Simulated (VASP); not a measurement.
**TbSF: single point with PBEsol**

The system is TbSF.

```
Tb S F
1.0
     3.81020    0.00000    0.00000
     0.00000    3.81020    0.00000
     0.00000    0.00000    6.83860
Tb S F
2 2 2
Cartesian
  1.9051 0.0000 1.5652
  0.0000 1.9051 5.2734
  1.9051 0.0000 4.4184
  0.0000 1.9051 2.4202
  0.0000 0.0000 0.0000
  1.9051 1.9051 0.0000
```

- Program: VASP 6.6.1
- Task: single point
- Functional: PBEsol
- Potentials or basis: VASP PAW PBE potentials, release 64 (Tb, S, F)
- Cutoff: 520 eV
- k mesh: 5 × 5 × 3
- Occupations: gaussian, width 0.05 eV
- Spin: collinear spin, typed start
- Starting moments: [6.0, 6.0, 0.0, 0.0, 0.0, 0.0] μB
- Fixed moment: 12 μB

```yaml
Pressure: -3.5 GPa
Largest_force: 0.113 eV/Å
Net_moment: 12.00 μB per cell
Site_moments: Tb +5.79; S +0.03; F +0.01 μB
Valence_electrons_inside_the_program's_atomic_spheres: Tb 16.14; S 3.76; F 6.09
```

Forces in eV/Å, atoms in the order of the input:
```
Tb   0.000  0.000 -0.036
Tb   0.000  0.000  0.036
S    0.000  0.000 -0.113
S    0.000  0.000  0.113
F    0.000  0.000  0.000
F    0.000  0.000  0.000
```

Stress tensor (GPa, compression positive):
```
-3.81  0.00  0.00
 0.00 -3.81  0.00
 0.00  0.00 -2.96
```

Wall time 5.4 min on 1 thread of Intel(R) Xeon(R) Platinum 8559C (Emerald Rapids) (shared host), peak memory 0.26 GiB.

Caveat: the magnetic or orbital state may not be the lowest; the PAW data sets were made with another functional, which shifts forces and pressure a little; the total moment is fixed, so each spin has its own Fermi level. The state reached can hang on the start; a lower one may exist.
